**Problem.** "Nitrogen flow rate dependent atomic coordination, phonon vibration and surface analysis of DC Magnetron sputtered Nitrogen rich-AlN thin films" (2023, arXiv:2306.12694) includes a pure aluminium film grown without nitrogen. Its lattice constant and density are to be compared with VASP calculations on perfect fcc aluminium.

**(a) What can the two measurements decide?**

*Solution.* LDA usually binds too tightly. PBE loosens the lattice and RPBE loosens it further, while PBEsol and AM05 are built to do better for solids. D3 adds dispersion to PBE, and r2SCAN is a dearer meta-GGA. A coarse PBE run tests mesh and cutoff together.

| quantity | level | computed | measured | computed − measured |
| --- | --- | --- | --- | --- |
| lattice constant a (Å) | PBE, coarse k mesh, 300 eV | 4.041 | 4.04 ± 0.13 | +0.001 (0.0 %) |
|  | LDA | 3.984 |  | −0.056 (−1.4 %) |
|  | PBE | 4.039 |  | −0.001 (0.0 %) |
|  | PBE+D3(BJ) | 3.982 |  | −0.058 (−1.4 %) |
|  | PBEsol | 4.016 |  | −0.024 (−0.6 %) |
|  | r2SCAN | 3.989 |  | −0.051 (−1.3 %) |
|  | RPBE | 4.061 |  | +0.021 (+0.5 %) |
|  | AM05 | 4.007 |  | −0.033 (−0.8 %) |
| mass density (film against ideal crystal) (g/cm³) | PBE, coarse k mesh, 300 eV | 2.715 | 2.78 ± 0.08 | −0.065 (−2.3 %) |
|  | LDA | 2.833 |  | +0.053 (+1.9 %) |
|  | PBE | 2.719 |  | −0.061 (−2.2 %) |
|  | PBE+D3(BJ) | 2.837 |  | +0.057 (+2.1 %) |
|  | PBEsol | 2.768 |  | −0.012 (−0.4 %) |
|  | r2SCAN | 2.824 |  | +0.044 (+1.6 %) |
|  | RPBE | 2.675 |  | −0.105 (−3.8 %) |
|  | AM05 | 2.785 |  | +0.005 (+0.2 %) |

All eight lattice constants fall inside the measured ±0.13 Å, so this row rejects none. The paper does not say how it obtained this uncertainty, which may even be understated: the (111) spacing carries ±0.11 Å, which multiplied by $\sqrt{3}$ gives about ±0.19 Å.

The density seems sharper, since only RPBE falls outside its error. But the computed density is just the atomic mass over the cell volume, so it tests the same cell again. The measured 2.78 g/cm³ also exceeds the bulk value of 2.7 g/cm³, which the paper considers a good match. AM05 and PBEsol therefore earn no credit for landing near 2.78, nor is RPBE refuted.

The excess, about 0.08 g/cm³, is no larger than the stated error, so it may need no physical cause at all, and none is settled. Voids would lower the density; oxide could raise it, but that is conjecture, and the paper judges the oxygen content very low. The density was derived from the critical angle of X-ray reflection and varies as its square, so an angle error of about 1.5 % would suffice. The reflectivity film, about 74 nm on silicon, was also not the diffraction film, which was 200 nm on quartz.

**(b) How is the lattice constant computed and read?**

*Solution.* One atom in the primitive cell is enough. The r2SCAN relaxation begins from a measured cell:

Input file:

```
=== INCAR ===
SYSTEM = Al
ALGO     = Normal         ! electronic algorithm
EDIFF    = 1E-6           ! SCF threshold, eV
EDIFFG   = -0.01          ! ionic threshold
ENCUT    = 600            ! plane-wave cutoff, eV
IBRION   = 2              ! ionic algorithm
ISIF     = 3              ! what is computed and relaxed
ISMEAR   = 1              ! smearing method
LASPH    = .TRUE.         ! aspherical terms in the spheres
LCHARG   = .FALSE.        ! write CHGCAR
LMIXTAU  = .TRUE.
LREAL    = .FALSE.        ! projectors in reciprocal space
LWAVE    = .FALSE.        ! write WAVECAR
METAGGA  = R2SCAN         ! meta-GGA
NELM     = 80             ! most SCF steps
NSW      = 90             ! ionic steps
PREC     = Accurate       ! precision mode
SIGMA    = 0.1            ! smearing width, eV
=== KPOINTS ===
k-points
0
G
  16 16 16
  0 0 0
=== POSCAR ===
Al
1.0
    0.0000000000      2.0248050000      2.0248050000
    2.0248050000      0.0000000000      2.0248050000
    2.0248050000      2.0248050000      0.0000000000
Al
1
Direct
    0.0000000000      0.0000000000      0.0000000000
=== PAW datasets ===
Al (PBE set)
```

Run as:

```
mpirun -np 1 vasp_std > vasp.out
```

Printed output ([...] marks what is left out):

```
--- OSZICAR ---
   1 F= -.67344810E+01 E0= -.67345642E+01  d E =-.673448E+01
   2 F= -.67429898E+01 E0= -.67430748E+01  d E =-.850887E-02
   3 F= -.67436063E+01 E0= -.67436726E+01  d E =-.912529E-02
--- OUTCAR ---
The static configuration has the point symmetry O_h .
 Subroutine INISYM returns: Found 48 space group operations
 Found    145 irreducible k-points:
   k-points           NKPTS =    145   k-points in BZ     NKDIM =    145   number of bands    NBANDS=      5
[...]
  in kB        0.2927293      0.2927293      0.2927293     -0.0000000     -0.0000000     -0.0000000
  external PRESSURE =       0.2927293 kB  Pullay stress =       0.0000000 kB
[...]
 VOLUME and BASIS-vectors are now :
  energy-cutoff  :      600.00
  volume of cell :       15.86
      direct lattice vectors                 reciprocal lattice vectors
     0.000000000  1.994312653  1.994312653    -0.250712946  0.250712946  0.250712946
     1.994312653 -0.000000000  1.994312653     0.250712946 -0.250712946  0.250712946
     1.994312653  1.994312653  0.000000000     0.250712946  0.250712946 -0.250712946
[...]
 POSITION                                       TOTAL-FORCE (eV/Angst)
      0.00000      0.00000      0.00000         0.000000      0.000000      0.000000
[...]
  FREE ENERGIE OF THE ION-ELECTRON SYSTEM (eV)
  free  energy   TOTEN  =        -6.7436062576 eV
  energy  without entropy=       -6.7438052856  energy(sigma->0) =       -6.74367260
[...]
 reached required accuracy - stopping structural energy minimisation
[...]
```

It took 97 s of wall time (95 s of CPU time) on 1 MPI rank of Intel Xeon Platinum 8259CL at 2.50GHz (Skylake/Cascade Lake), shared host; peak memory 0.15 GiB.

`ISIF = 3` frees the cell, and the 16×16×16 mesh with `ISMEAR = 1` handles the partly filled bands of a metal. Twice the vector component 1.9943 Å gives $a = 3.989$ Å. The remaining pressure, 0.29 kB, would stretch a solid as stiff as aluminium by only about 0.01 %.

This run took about seven times the CPU time of the matching PBE relaxation on the same processor type, with 35 electronic iterations against 16.

The plane-wave basis is fixed by the starting cell, so each relaxation is repeated from its own result. For LDA the repeat reads:

Input file:

```
=== INCAR ===
ALGO = Normal
EDIFF = 1E-7
EDIFFG = -0.005
ENCUT = 600
GGA = CA
IBRION = 2
ISIF = 3
ISMEAR = 1
LASPH = T
LCHARG = F
LREAL = F
LWAVE = F
NELM = 80
NSW = 90
PREC = Accurate
SIGMA = 0.1
=== KPOINTS ===
k-points
0
Gamma
  16 16 16
=== POSCAR ===
Al
1.0
   -0.0000000000      1.9922394739      1.9922394739
    1.9922394739      0.0000000000      1.9922394739
    1.9922394739      1.9922394739      0.0000000000
  Al
     1
Direct
     0.0000000000000000    0.0000000000000000    0.0000000000000000
=== PAW datasets ===
Al (LDA set)
[the cell comes from an earlier relaxation]
```

Launched with:

```
mpirun -np 1 vasp_std > vasp.out
```

What it prints ([...] marks what is left out):

```
--- OSZICAR ---
N       E                     dE             d eps       ncg     rms          rms(c)
[...]
DAV:   9    -0.419740362173E+01    0.20294E-06   -0.19666E-07  1880   0.314E-03    0.118E-03
DAV:  10    -0.419740360891E+01    0.12825E-07   -0.27760E-09  1315   0.520E-04
   1 F= -.41974036E+01 E0= -.41975239E+01  d E =-.419740E+01
--- OUTCAR ---
The static configuration has the point symmetry O_h .
 Subroutine INISYM returns: Found 48 space group operations
 Found    145 irreducible k-points:
   k-points           NKPTS =    145   k-points in BZ     NKDIM =    145   number of bands    NBANDS=      5
[...]
  in kB        0.0544082      0.0544082      0.0544082      0.0000000      0.0000000     -0.0000000
  external PRESSURE =       0.0544082 kB  Pullay stress =       0.0000000 kB
[...]
 VOLUME and BASIS-vectors are now :
  energy-cutoff  :      600.00
  volume of cell :       15.81
      direct lattice vectors                 reciprocal lattice vectors
     0.000000000  1.992239474  1.992239474    -0.250973845  0.250973845  0.250973845
     1.992239474  0.000000000  1.992239474     0.250973845 -0.250973845  0.250973845
     1.992239474  1.992239474  0.000000000     0.250973845  0.250973845 -0.250973845
[...]
 POSITION                                       TOTAL-FORCE (eV/Angst)
      0.00000      0.00000      0.00000         0.000000      0.000000      0.000000
[...]
  FREE ENERGIE OF THE ION-ELECTRON SYSTEM (eV)
  free  energy   TOTEN  =        -4.1974036089 eV
  energy  without entropy=       -4.1977643948  energy(sigma->0) =       -4.19752387
[...]
 reached required accuracy - stopping structural energy minimisation
[...]
```

Time: 6.6 s of wall time (6 s of CPU time) on 1 MPI rank of Intel Xeon Platinum 8259CL at 2.50GHz (Skylake/Cascade Lake), shared host; peak memory 0.13 GiB.

It stops after one ionic step with the cell unchanged, and $2 \times 1.99224$ Å gives 3.984 Å.

**(c) Which levels survive a sharper test, and what mattered most?**

*Solution.* The film's three diffraction angles each give about 4.05 Å, as does the measured starting cell; the recalled handbook value is also 4.05 Å. The calculations hold the nuclei still, whereas zero-point and thermal motion lengthen the real lattice. For aluminium at room temperature, recalled rough values are 0.4 % from warming and 0.3 % from zero-point motion. A good static result should therefore be short by roughly 0.7 %.

PBEsol, 0.8 % short, fits best. AM05, 1.1 % short, is slightly too tight. PBE, only 0.3 % short, becomes slightly too long once expansion is added, so its near-exact match in the table is partly luck. RPBE is 0.3 % long before any expansion is added, and so clearly too long. LDA, r2SCAN and PBE+D3 are short by 1.5 to 1.7 %, more than twice what expansion can cover. For r2SCAN, the frozen core made with PBE may contribute. For D3, theory offers a reason: its pairwise attraction neglects much of the screening by a metal's electrons.

Halving both cutoff and mesh divisions moved the PBE lattice constant by only 0.002 Å. Changing the functional at the full cutoff and mesh, through `GGA` or `METAGGA` (and for LDA the dataset too), spread the results over 0.077 Å, even without D3: that was the setting that mattered most.
